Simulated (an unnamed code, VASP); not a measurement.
## ZnO (zincite): VASP beside the unnamed code

Aim: how closely do two programs agree when they are given the same cell, functional and k mesh? The cell is taken from a series of runs on this material, whose earlier steps may have relaxed, scaled, displaced or heated it; both programs get it as it stands.

Program: the unnamed code. Level of theory: plane waves, with VASP 6.6.1 beside it; LDA. Results are calculated unless marked as measured.

## Step 1: Starting point

It takes space group P6_3mc (No. 186, hexagonal). Conventional cell: a = 3.187 Å, b = 3.187 Å, c = 5.152 Å, α = 90.00°, β = 90.00°, γ = 120.00°. Nearest to O lie 4 Zn at 1.94 to 1.95 Å. Zn has 4 O at 1.94 to 1.95 Å nearest. Farther neighbours and most contacts between anions are not listed.

As a file:

```xyz
4
Lattice="3.1875 0.0000 0.0000 -1.5937 2.7604 0.0000 0.0000 0.0000 5.1524" Properties=species:S:1:pos:R:3 pbc="T T T"
O     1.5937    0.9201    1.9514
O     0.0000    1.8403    4.5276
Zn    0.0000    1.8403    2.5776
Zn    1.5937    0.9201    0.0014
```

## Step 2: VASP: zone-centre phonons, LDA

Second derivatives magnify differences that forces hide, and they need a tight electronic threshold.

Lines of VASP's logs that name or quote its potential files are left out.

INCAR

```
SYSTEM = ZnO
PREC = Accurate
ENCUT = 600
EDIFF = 1E-08
NELM = 120
ISMEAR = 0
SIGMA = 0.01
LREAL = .FALSE.
ALGO = Normal
GGA = CA
NBANDS = 24
LORBIT = 11
LWAVE = .FALSE.
LCHARG = .FALSE.
ISIF = 2
IBRION = 8
LEPSILON = .TRUE.
LASPH = .TRUE.
GGA_COMPAT = .FALSE.
EFERMI = MIDGAP
KPAR = 2
```

POSCAR

```
ZnO
1.0
    3.1874548007      0.0000000000      0.0000000000
   -1.5937274003      2.7604168308      0.0000000000
    0.0000000000      0.0000000000      5.1524026986
O Zn
2 2
Direct
    0.6666666667      0.3333333333      0.3787375587
    0.3333333333      0.6666666667      0.8787375587
    0.3333333333      0.6666666667      0.5002724413
    0.6666666667      0.3333333333      0.0002724413
```

KPOINTS

```
Automatic mesh
0
Gamma
15 15 10
0 0 0
```

PAW data sets: O and Zn (LDA family, release 64).

Run with:

```sh
$ mpirun -np 2 vasp_std
```

Numbers of over 12 decimals in the logs are rounded to 6 here.

Output:

```text
[banner, memory and clock lines left out]
running    2 mpi-ranks, on    1 nodes
 distrk:  each k-point on    1 cores,    2 groups
 distr:  one band on    1 cores,    1 groups

 POSCAR found type information on POSCAR O Zn
 POSCAR found :  2 types and       4 ions
 LDA part: xc-table for (Slater(with rela. corr.)+CA(PZ))
 , standard interpolation
 POSCAR, INCAR and KPOINTS ok, starting setup
 FFT: planning ... GRIDC
 FFT: planning ... GRID_SOFT
 FFT: planning ... GRID
 WAVECAR not read
 entering main loop
       N       E                     dE             d eps       ncg     rms          rms(c)
DAV:   1     0.299527989632E+03    0.29953E+03   -0.20281E+04  7848   0.244E+03
DAV:   2     0.531299295745E+01   -0.29421E+03   -0.27908E+03  8376   0.457E+02
DAV:   3    -0.237592432029E+02   -0.29072E+02   -0.28834E+02  9024   0.148E+02
DAV:   4    -0.242354786760E+02   -0.47624E+00   -0.47592E+00  8776   0.197E+01
DAV:   5    -0.242384823820E+02   -0.30037E-02   -0.30037E-02  9096   0.151E+00    0.156E+01
DAV:   6    -0.210866920142E+02    0.31518E+01   -0.82397E+00 13432   0.658E+01    0.100E+01
DAV:   7    -0.212230759492E+02   -0.13638E+00   -0.25075E+00  7992   0.176E+01    0.584E+00
DAV:   8    -0.212121987164E+02    0.10877E-01   -0.64649E-01 10448   0.753E+00    0.168E+00
DAV:   9    -0.211596567982E+02    0.52542E-01   -0.12622E-01 11920   0.709E+00    0.330E-01
DAV:  10    -0.211620202129E+02   -0.23634E-02   -0.40325E-02  7856   0.144E+00    0.107E-01
DAV:  11    -0.211619054132E+02    0.11480E-03   -0.69356E-04  9464   0.226E-01    0.236E-02
DAV:  12    -0.211619093957E+02   -0.39825E-05   -0.37935E-05  9080   0.134E-01    0.108E-02
DAV:  13    -0.211619109002E+02   -0.15045E-05   -0.52543E-06 12272   0.691E-02    0.121E-02
DAV:  14    -0.211619087140E+02    0.21862E-05   -0.38343E-06 11392   0.223E-02    0.299E-03
DAV:  15    -0.211619086769E+02    0.37099E-07   -0.81778E-07  8216   0.713E-03    0.116E-03
DAV:  16    -0.211619086561E+02    0.20800E-07   -0.47181E-08  9184   0.182E-03    0.452E-04
DAV:  17    -0.211619086504E+02    0.57280E-08   -0.50113E-09  4400   0.204E-03
   1 F= -.21161909E+02 E0= -.21161909E+02  d E =0.000000E+00
 Linear response reoptimize wavefunctions to high precision
DAV:   1    -0.211619086502E+02    0.18645E-09   -0.13671E-08  8744   0.107E-03
DAV:   2    -0.211619086502E+02   -0.31832E-10   -0.92978E-11  4216   0.774E-05
 Linear response G [H, r] |phi>, progress :
  Direction:   1
       N       E                     dE             d eps       ncg     rms
RMM:   1    -0.884243632019E+02   -0.88424E+02    0.39436E+02 16083   0.114E+02
 LRF_COMMUTATOR internal error: the vector H(1)-e(1) S(1) |phi(0)> is not orthog
 onal to |phi(0)> (-1.045592206268681E-004,-2.274916366395985E-014)
 LRF_COMMUTATOR internal error: the vector H(1)-e(1) S(1) |phi(0)> is not orthog
 onal to |phi(0)> (1.045592211231239E-004,-3.571448692341050E-014)
RMM:   2    -0.928527781868E+02   -0.44284E+01   -0.11341E+01 11184   0.388E+01
 LRF_COMMUTATOR internal error: the vector H(1)-e(1) S(1) |phi(0)> is not orthog
 onal to |phi(0)> (-1.045592206323082E-004,-1.985911435298249E-014)
 LRF_COMMUTATOR internal error: the vector H(1)-e(1) S(1) |phi(0)> is not orthog
 onal to |phi(0)> (1.045592211227908E-004,-3.176625629208729E-014)
RMM:   3    -0.933888521371E+02   -0.53607E+00   -0.11197E+00 13692   0.802E+00
RMM:   4    -0.933906466623E+02   -0.17945E-02   -0.20455E-02 13025   0.118E+00
RMM:   5    -0.933908127328E+02   -0.16607E-03   -0.13752E-03 14061   0.272E-01
RMM:   6    -0.933908155247E+02   -0.27919E-05   -0.82786E-05 13557   0.500E-02
RMM:   7    -0.933908147120E+02    0.81269E-06   -0.80612E-06 14080   0.126E-02
RMM:   8    -0.933908144752E+02    0.23675E-06   -0.26297E-07 13529   0.312E-03
RMM:   9    -0.933908144052E+02    0.70013E-07    0.85516E-07 10929   0.957E-04
RMM:  10    -0.933908144296E+02   -0.24383E-07    0.59979E-07  8603   0.401E-04
RMM:  11    -0.933908144514E+02   -0.21764E-07   -0.41511E-07  7429   0.267E-04
RMM:  12    -0.933908144046E+02    0.46754E-07    0.28467E-07  6640   0.233E-04
RMM:  13    -0.933908144194E+02   -0.14778E-07    0.23810E-07  6306   0.230E-04
RMM:  14    -0.933908144135E+02    0.59243E-08    0.31973E-08  6144   0.231E-04
 Linear response G [H, r] |phi>, progress :
  Direction:   2
       N       E                     dE             d eps       ncg     rms
RMM:   1    -0.936169984912E+02   -0.93617E+02    0.30474E+02 15995   0.112E+02
 LRF_COMMUTATOR internal error: the vector H(1)-e(1) S(1) |phi(0)> is not orthog
 onal to |phi(0)> (-1.045592207732614E-004,2.399122567275924E-015)
 LRF_COMMUTATOR internal error: the vector H(1)-e(1) S(1) |phi(0)> is not orthog
 onal to |phi(0)> (1.045592204725887E-004,1.111610803405938E-014)
RMM:   2    -0.988242809784E+02   -0.52073E+01   -0.11132E+01 11316   0.375E+01
 LRF_COMMUTATOR internal error: the vector H(1)-e(1) S(1) |phi(0)> is not orthog
 onal to |phi(0)> (-1.045592207647057E-004,-7.237266341775239E-015)
[...]
RMM:   8    -0.528908682270E+00    0.37652E-08    0.27471E-08  6059   0.114E-04
 change of polarisation eV/A/(eV/A) component  3 :    -0.131    -0.107     1.058
 dielectric tensor                  component  3 :    -0.525    -0.426     5.222
 Linear response to external field, progress :
  Direction:   1
[...]
RMM:   6    -0.529381464912E+00   -0.52756E-03   -0.24611E-05 13330   0.329E-02    0.508E-03
RMM:   7    -0.529470836419E+00   -0.89372E-04   -0.80913E-07 13405   0.672E-03    0.199E-03
RMM:   8    -0.529479550798E+00   -0.87144E-05    0.11609E-08 13627   0.195E-03    0.284E-04
RMM:   9    -0.529479427436E+00    0.12336E-06    0.29255E-08 13406   0.499E-04    0.117E-04
RMM:  10    -0.529479900881E+00   -0.47345E-06    0.77309E-09 11195   0.163E-04    0.209E-05
RMM:  11    -0.529479912845E+00   -0.11964E-07    0.96752E-10  6779   0.568E-05    0.696E-06
 change of polarisation eV/A/(eV/A) component  3 :    -0.129    -0.105     1.020
 dielectric tensor                  component  3 :    -0.516    -0.419     5.072
 Linear response DOF=           4
 Linear response progress:
  Degree of freedom:   1/  4
       N       E                     dE             d eps       ncg     rms          rms(c)
RMM:   1    -0.360104669824E+00   -0.36010E+00    0.56269E-01120259   0.425E+00
RMM:   2    -0.350933353571E+00    0.91713E-02   -0.10898E-02 77458   0.112E+00    0.238E-01
RMM:   3    -0.352151398598E+00   -0.12180E-02   -0.99612E-04 90990   0.248E-01    0.132E-01
RMM:   4    -0.353504458422E+00   -0.13531E-02   -0.31101E-04 78933   0.112E-01    0.171E-02
RMM:   5    -0.353504133712E+00    0.32471E-06   -0.14853E-05 95223   0.271E-02    0.362E-03
RMM:   6    -0.353419755344E+00    0.84378E-04   -0.10001E-06 79915   0.686E-03    0.989E-04
RMM:   7    -0.353418605937E+00    0.11494E-05   -0.12507E-07 96523   0.190E-03    0.358E-04
RMM:   8    -0.353416376729E+00    0.22292E-05    0.84889E-09 95302   0.395E-04    0.693E-05
RMM:   9    -0.353415235564E+00    0.11412E-05    0.95313E-10 86028   0.106E-04    0.215E-05
RMM:  10    -0.353415636778E+00   -0.40121E-06    0.38427E-09 84920   0.555E-05    0.465E-06
RMM:  11    -0.353415692217E+00   -0.55438E-07    0.15310E-09 96405   0.220E-05    0.204E-06
RMM:  12    -0.353415674018E+00    0.18199E-07    0.66205E-10 80304   0.117E-05    0.456E-07
RMM:  13    -0.353415670302E+00    0.37163E-08    0.17011E-09 46086   0.928E-06    0.173E-07
 first order change of Fermi-energy  -0.69242E-01
 force on displaced ion       1 direction 1 :  -9.325  -0.000   0.000
 Born effective charge ion    1 direction 1 :  -2.071  -0.000   0.000
 Linear response progress:
  Degree of freedom:   2/  4
       N       E                     dE             d eps       ncg     rms          rms(c)
RMM:   1    -0.379830858917E+00   -0.37983E+00    0.56550E-01 25355   0.418E+00
RMM:   2    -0.369721727365E+00    0.10109E-01   -0.10932E-02 16073   0.113E+00    0.337E-01
RMM:   3    -0.370738645016E+00   -0.10169E-02   -0.13617E-03 17564   0.283E-01    0.171E-01
RMM:   4    -0.371849534523E+00   -0.11109E-02   -0.41157E-04 16571   0.131E-01    0.397E-02
RMM:   5    -0.371981822420E+00   -0.13229E-03   -0.23096E-05 19750   0.323E-02    0.105E-02
RMM:   6    -0.371860630908E+00    0.12119E-03   -0.60089E-06 17578   0.177E-02    0.238E-03
RMM:   7    -0.371878159689E+00   -0.17529E-04   -0.26789E-07 18299   0.494E-03    0.712E-04
RMM:   8    -0.371884541903E+00   -0.63822E-05   -0.24886E-07 18127   0.181E-03    0.444E-04
RMM:   9    -0.371878701063E+00    0.58408E-05    0.13625E-08 16919   0.594E-04    0.586E-05
RMM:  10    -0.371878215732E+00    0.48533E-06    0.14222E-08 20219   0.163E-04    0.312E-05
RMM:  11    -0.371878585941E+00   -0.37021E-06    0.61354E-09 17341   0.612E-05    0.912E-06
RMM:  12    -0.371878466396E+00    0.11955E-06   -0.65311E-09 18758   0.261E-05    0.408E-06
RMM:  13    -0.371878499620E+00   -0.33224E-07   -0.33183E-09 18650   0.154E-05    0.238E-06
RMM:  14    -0.371878521303E+00   -0.21683E-07   -0.16524E-09 18213   0.112E-05    0.962E-07
RMM:  15    -0.371878519665E+00    0.16381E-08    0.37581E-10 11484   0.858E-06    0.198E-07
 first order change of Fermi-energy   0.15411E+00
 force on displaced ion       1 direction 3 :   0.000   0.000 -12.902
 Born effective charge ion    1 direction 3 :   0.000   0.000  -2.126
 Linear response progress:
  Degree of freedom:   3/  4
       N       E                     dE             d eps       ncg     rms          rms(c)
RMM:   1    -0.210943659420E+00   -0.21094E+00    0.30987E-02 98201   0.261E+00
RMM:   2    -0.209077292176E+00    0.18664E-02   -0.40748E-03 79717   0.629E-01    0.220E-01
RMM:   3    -0.208832288217E+00    0.24500E-03   -0.18375E-04 94310   0.101E-01    0.131E-01
RMM:   4    -0.208413339957E+00    0.41895E-03   -0.13164E-05 90706   0.354E-02    0.374E-03
RMM:   5    -0.208401506465E+00    0.11833E-04   -0.11067E-06 97996   0.661E-03    0.131E-03
RMM:   6    -0.208398925656E+00    0.25808E-05   -0.19312E-07 90655   0.188E-03    0.265E-04
RMM:   7    -0.208398660333E+00    0.26532E-06    0.38327E-08 98651   0.416E-04    0.870E-05
RMM:   8    -0.208398233432E+00    0.42690E-06    0.39281E-08 92981   0.116E-04    0.184E-05
RMM:   9    -0.208398229216E+00    0.42167E-08    0.20710E-08 98222   0.419E-05    0.738E-06
 first order change of Fermi-energy   0.10312E+00
 force on displaced ion       3 direction 1 :  -8.644   0.001  -0.000
 Born effective charge ion    3 direction 1 :   2.071  -0.000  -0.000
 Linear response progress:
  Degree of freedom:   4/  4
       N       E                     dE             d eps       ncg     rms          rms(c)
RMM:   1    -0.222489631230E+00   -0.22249E+00    0.32574E-02 20896   0.268E+00
RMM:   2    -0.218397547939E+00    0.40921E-02   -0.41750E-03 16664   0.698E-01    0.214E-01
RMM:   3    -0.218035283755E+00    0.36226E-03   -0.36507E-04 18917   0.134E-01    0.130E-01
RMM:   4    -0.217556432498E+00    0.47885E-03   -0.24167E-04 19615   0.930E-02    0.320E-02
RMM:   5    -0.217462799489E+00    0.93633E-04    0.13689E-05 18112   0.231E-02    0.551E-03
RMM:   6    -0.217471461249E+00   -0.86618E-05   -0.35633E-06 20860   0.710E-03    0.261E-03
RMM:   7    -0.217474857208E+00   -0.33960E-05    0.34878E-06 18568   0.330E-03    0.768E-04
RMM:   8    -0.217475717267E+00   -0.86006E-06   -0.10332E-06 20617   0.103E-03    0.213E-04
RMM:   9    -0.217475686593E+00    0.30674E-07   -0.20590E-07 20204   0.315E-04    0.606E-05
RMM:  10    -0.217475833650E+00   -0.14706E-06    0.71665E-08 19233   0.110E-04    0.159E-05
RMM:  11    -0.217475832342E+00    0.13078E-08   -0.68426E-08 20869   0.467E-05    0.334E-06
 first order change of Fermi-energy  -0.15429E+00
 force on displaced ion       3 direction 3 :  -0.000  -0.000 -12.774
 Born effective charge ion    3 direction 3 :   0.000  -0.000   2.126
 Born effective charges drift removed
 Linear response finished
```

(Part 1 of 3 ends here.)

[Lines on the potential files, build, host, timing and source positions are cut from VASP's logs without a mark.]

[Logs are printed without paths, hosts, clocks, repeated set-up lines and the standing remarks that a program may print on its own settings, such as how far it seeks lower states.]

[Hosts, paths, dates, database ids (printed as entryN), source tags and the programs' standing remarks are cut or masked in the printed files.]

[VASP runs that did not converge can be left out without a line of their own.]
